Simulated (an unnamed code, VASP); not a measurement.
# Ba (bcc) in two plane-wave programs, part 2 of 2

Aim: how closely do two programs agree when they are given the same cell, functional and k mesh? The cell is taken from a series of runs on this material, whose earlier steps may have relaxed, scaled, displaced or heated it; both programs get it as it stands.

VASP 6.6.1 and the unnamed code.

So far. Step 2 (unnamed code: single point, r2SCANh with an exact-exchange …): The run ends at a pressure of 0.19 GPa.

**3. VASP: single point, r2SCANh with an exact-exchange share of 0.1**

Level of this step: r2SCANh; plane waves and PAW (Ba_sv) (VASP).

The same cell, functional, mesh and smearing now go to VASP, with its own data sets.

Lines of VASP's logs that name or quote its potential files are left out.

The run reads the wave functions of an earlier VASP run, which isn't shown here.

The input, INCAR:

```
SYSTEM = Ba
PREC = Accurate
ENCUT = 400
EDIFF = 1E-06
NELM = 100
ISMEAR = -1
SIGMA = 0.05
LREAL = .FALSE.
ALGO = Normal
LHFCALC = .TRUE.
AEXX = 0.1
METAGGA = R2SCAN
LASPH = .TRUE.
NBANDS = 11
PRECFOCK = Fast
LORBIT = 11
LWAVE = .FALSE.
LCHARG = .FALSE.
KPAR = 8
ISIF = 2
```

The input, POSCAR:

```
Ba
1.0
   -2.5347296389      2.5347296389      2.5347296389
    2.5347296389     -2.5347296389      2.5347296389
    2.5347296389      2.5347296389     -2.5347296389
Ba
1
Direct
    0.0000000000      0.0000000000      0.0000000000
```

The input, KPOINTS:

```
Automatic mesh
0
Gamma
6 6 6
0 0 0
```

PAW data sets: Ba_sv (PBE family, release 64).

Run with:

```sh
> mpirun -np 8 vasp_std
```

Numbers of over 12 decimals in the logs are rounded to 6 here.

Log:

```text
[banner, memory and clock lines left out]
running    8 mpi-ranks, on    1 nodes
 distrk:  each k-point on    1 cores,    8 groups
 distr:  one band on    1 cores,    1 groups

 POSCAR found type information on POSCAR Ba
 POSCAR found :  1 types and       1 ions
|                                                                             |
|           W    W    AA    RRRRR   N    N  II  N    N   GGGG   !!!           |
|           W    W   A  A   R    R  NN   N  II  NN   N  G    G  !!!           |
|           W    W  A    A  R    R  N N  N  II  N N  N  G       !!!           |
|           W WW W  AAAAAA  RRRRR   N  N N  II  N  N N  G  GGG   !            |
|           WW  WW  A    A  R   R   N   NN  II  N   NN  G    G                |
|           W    W  A    A  R    R  N    N  II  N    N   GGGG   !!!           |
|                                                                             |
|     For optimal performance we recommend to set                             |
|       NCORE = 2 up to number-of-cores-per-socket                            |
|     NCORE specifies how many cores store one orbital (NPAR=cpu/NCORE).      |
|     This setting can greatly improve the performance of VASP for DFT.       |
|     The default, NCORE=1 might be grossly inefficient on modern             |
|     multi-core architectures or massively parallel machines. Do your        |
|     Unfortunately you need to use the default for GW and RPA                |
|     calculations (for HF NCORE is supported but not extensively tested      |
|     yet).                                                                   |
|                                                                             |

|                                                                             |
|               ----> ADVICE to this user running VASP <----                  |
|                                                                             |
|     You enforced a specific xc type in the INCAR file but a different       |
|     [... a line on the potential file left out ...]
|     I HOPE YOU KNOW WHAT YOU ARE DOING!                                     |
|                                                                             |

 LDA part: xc-table for (None), standard interpolation
 found WAVECAR, reading the header
 POSCAR, INCAR and KPOINTS ok, starting setup
 FFT: planning ... GRIDC
 FFT: planning ... GRID_SOFT
 FFT: planning ... GRID
 reading WAVECAR
 the WAVECAR file was read successfully
 initial charge from wavefunction
 entering main loop
       N       E                     dE             d eps       ncg     rms          rms(c)
DAV:   1    -0.239918360036E+02   -0.23992E+02   -0.38618E-01   376   0.443E+00    0.423E-01
DAV:   2    -0.239962092736E+02   -0.43733E-02   -0.36381E-02   421   0.112E+00    0.317E-01
DAV:   3    -0.239953373859E+02    0.87189E-03   -0.19102E-03   404   0.325E-01    0.199E-01
DAV:   4    -0.239951106664E+02    0.22672E-03   -0.54058E-04   436   0.162E-01    0.117E-01
DAV:   5    -0.239950917219E+02    0.18945E-04   -0.19835E-04   484   0.883E-02    0.677E-02
DAV:   6    -0.239951016168E+02   -0.98949E-05   -0.44451E-05   456   0.471E-02    0.414E-02
DAV:   7    -0.239951098990E+02   -0.82821E-05   -0.15731E-05   459   0.272E-02    0.254E-02
DAV:   8    -0.239951147597E+02   -0.48607E-05   -0.42680E-06   434   0.156E-02    0.161E-02
DAV:   9    -0.239951173258E+02   -0.25661E-05   -0.17112E-06   367   0.100E-02    0.102E-02
DAV:  10    -0.239951187033E+02   -0.13775E-05   -0.49819E-07   231   0.613E-03    0.659E-03
DAV:  11    -0.239951194306E+02   -0.72739E-06   -0.29919E-07   194   0.489E-03
   1 F= -.23995119E+02 E0= -.23992454E+02  d E =-.533051E-02
```

OUTCAR, selected parts (step 3):

```text
ion  position               nearest neighbor table
   1  0.000  0.000  0.000-

  LATTYP: Found a body centered cubic cell.
 ALAT       =     5.0694592778

 Subroutine GETGRP returns: Found 48 space group operations
 (whereof 48 operations were pure point group operations)

The static configuration has the point symmetry O_h .

 Found     16 irreducible k-points:

   k-points           NKPTS =     16   k-points in BZ     NKDIM =    216   number of bands    NBANDS=     11

   dimension x,y,z NGX =    30 NGY =   30 NGZ =   30
   dimension x,y,z NGXF=    60 NGYF=   60 NGZF=   60

   ENCUT  =  400.0 eV  29.40 Ry    5.42 a.u.   7.16  7.16  7.16*2*pi/ulx,y,z

   NELECT =      10.0000    total number of electrons

 k-points in reciprocal lattice and weights: Automatic mesh
   0.00000000  0.00000000  0.00000000       0.005
   0.16666667  0.00000000  0.00000000       0.056
   0.33333333  0.00000000  0.00000000       0.056
   0.50000000  0.00000000  0.00000000       0.028
   0.16666667  0.16666667  0.00000000       0.111
   0.33333333  0.16666667  0.00000000       0.222
   0.33333333  0.33333333  0.00000000       0.037
   0.16666667  0.16666667  0.16666667       0.037
   0.33333333  0.16666667  0.16666667       0.056
[...]
0.50000000  0.50000000  0.33333333       0.056
   0.50000000  0.50000000  0.50000000       0.005

  exchange ACFDT corr.  =         0.00000000  see jH, gK, PRB 81, 115126

 average (electrostatic) potential at core
       1 -42.5936

 E-fermi :   1.7298

 k-point     1 :       0.0000    0.0000    0.0000
  band No.  band energies     occupation
      1     -29.3453      2.00000
      2     -13.5056      2.00000
      3     -13.5056      2.00000
      4     -13.5056      2.00000
      5      -1.6187      2.00000
      6       4.0175      0.00000
      7       4.0175      0.00000
      8       4.0175      0.00000
      9       5.3429      0.00000
     10       5.3429      0.00000
    ...

 k-point     2 :       0.1667    0.0000    0.0000
  band No.  band energies     occupation
      1     -29.3348      2.00000
      2     -13.6239      2.00000
      3     -13.5404      2.00000
      4     -13.5068      2.00000
      5      -1.0818      2.00000
      6       3.6097      0.00000
      7       3.6132      0.00000
      8       4.5416      0.00000
      9       5.0100      0.00000
     10       5.3253      0.00000
    ...

 k-point     3 :       0.3333    0.0000    0.0000
  band No.  band energies     occupation
      1     -29.3138      2.00000
      2     -13.8459      2.00000
      3     -13.6089      2.00000
      4     -13.5093      2.00000
      5       0.0988      2.00000
      6       2.8003      0.00000
      7       3.0153      0.00000
      8       5.3215      0.00000
      9       5.5543      0.00000
     10       5.9951      0.00000
    ...

  Total        0.0830013      0.0830013      0.0830013      0.0000000      0.0000000     -0.0000000
  in kB        2.0414583      2.0414583      2.0414583      0.0000000      0.0000000     -0.0000000
  external PRESSURE =       2.0414583 kB  Pullay stress =       0.0000000 kB

  energy-cutoff  :      400.00
  volume of cell :       65.14
      direct lattice vectors                 reciprocal lattice vectors
    -2.534729639  2.534729639  2.534729639     0.000000000  0.197259697  0.197259697
     2.534729639 -2.534729639  2.534729639     0.197259697  0.000000000  0.197259697
     2.534729639  2.534729639 -2.534729639     0.197259697  0.197259697  0.000000000

 POSITION                                       TOTAL-FORCE (eV/Angst)
 -----------------------------------------------------------------------------------
      0.00000      0.00000      0.00000         0.000000     -0.000000      0.000000
 -----------------------------------------------------------------------------------
    total drift:                                0.000000     -0.000000      0.000000

  FREE ENERGIE OF THE ION-ELECTRON SYSTEM (eV)
  ---------------------------------------------------
  free  energy   TOTEN  =       -23.9951194306 eV

  energy  without entropy=      -23.9897889158  energy(sigma->0) =      -23.99245417

 total charge
# of ion       s       p       d       tot
------------------------------------------
    1        2.067   5.568   0.240   7.875

[... 3 further parts left out ...]
```

Harder data sets than Ba_sv exist (the GW ones), and pressures, volumes and forces can shift noticeably with them.

**4. Differences**

Known differences besides the potentials themselves: exact exchange at q = 0 is treated differently, which shows on coarse meshes; VASP keeps PBE cores, the unnamed code makes them for the functional; the cutoff is 500 eV in the unnamed code and 400 eV in VASP; VASP takes a coarser grid for exact exchange (PRECFOCK = Fast). Total energies have different zeros and are not compared.

The two programs side by side:

| quantity | unnamed code | VASP | difference |
| --- | --- | --- | --- |
| pressure (GPa) | 0.19 | 0.20 | -0.01 |

**5. What came out**

| Item | Value |
| --- | --- |
| difference in pressure (single point, r2SCANh with an exact-exchange share of 0.1) | -0.011 GPa |

The difference in pressure is -0.011 GPa (single point, r2SCANh with an exact-exchange share of 0.1), within the 1 GPa picked in this series as the mark of a large difference. How closely two codes agree says nothing of how well the functional describes the real material.

[Lines on the potential files, build, host, timing and source positions are cut from VASP's logs without a mark.]

[Logs are printed without paths, hosts, clocks, repeated set-up lines and the standing remarks that a program may print on its own settings, such as how far it seeks lower states.]

[Hosts, paths, dates, database ids (printed as entryN), source tags and the programs' standing remarks are cut or masked in the printed files.]

[VASP runs that did not converge can be left out without a line of their own.]
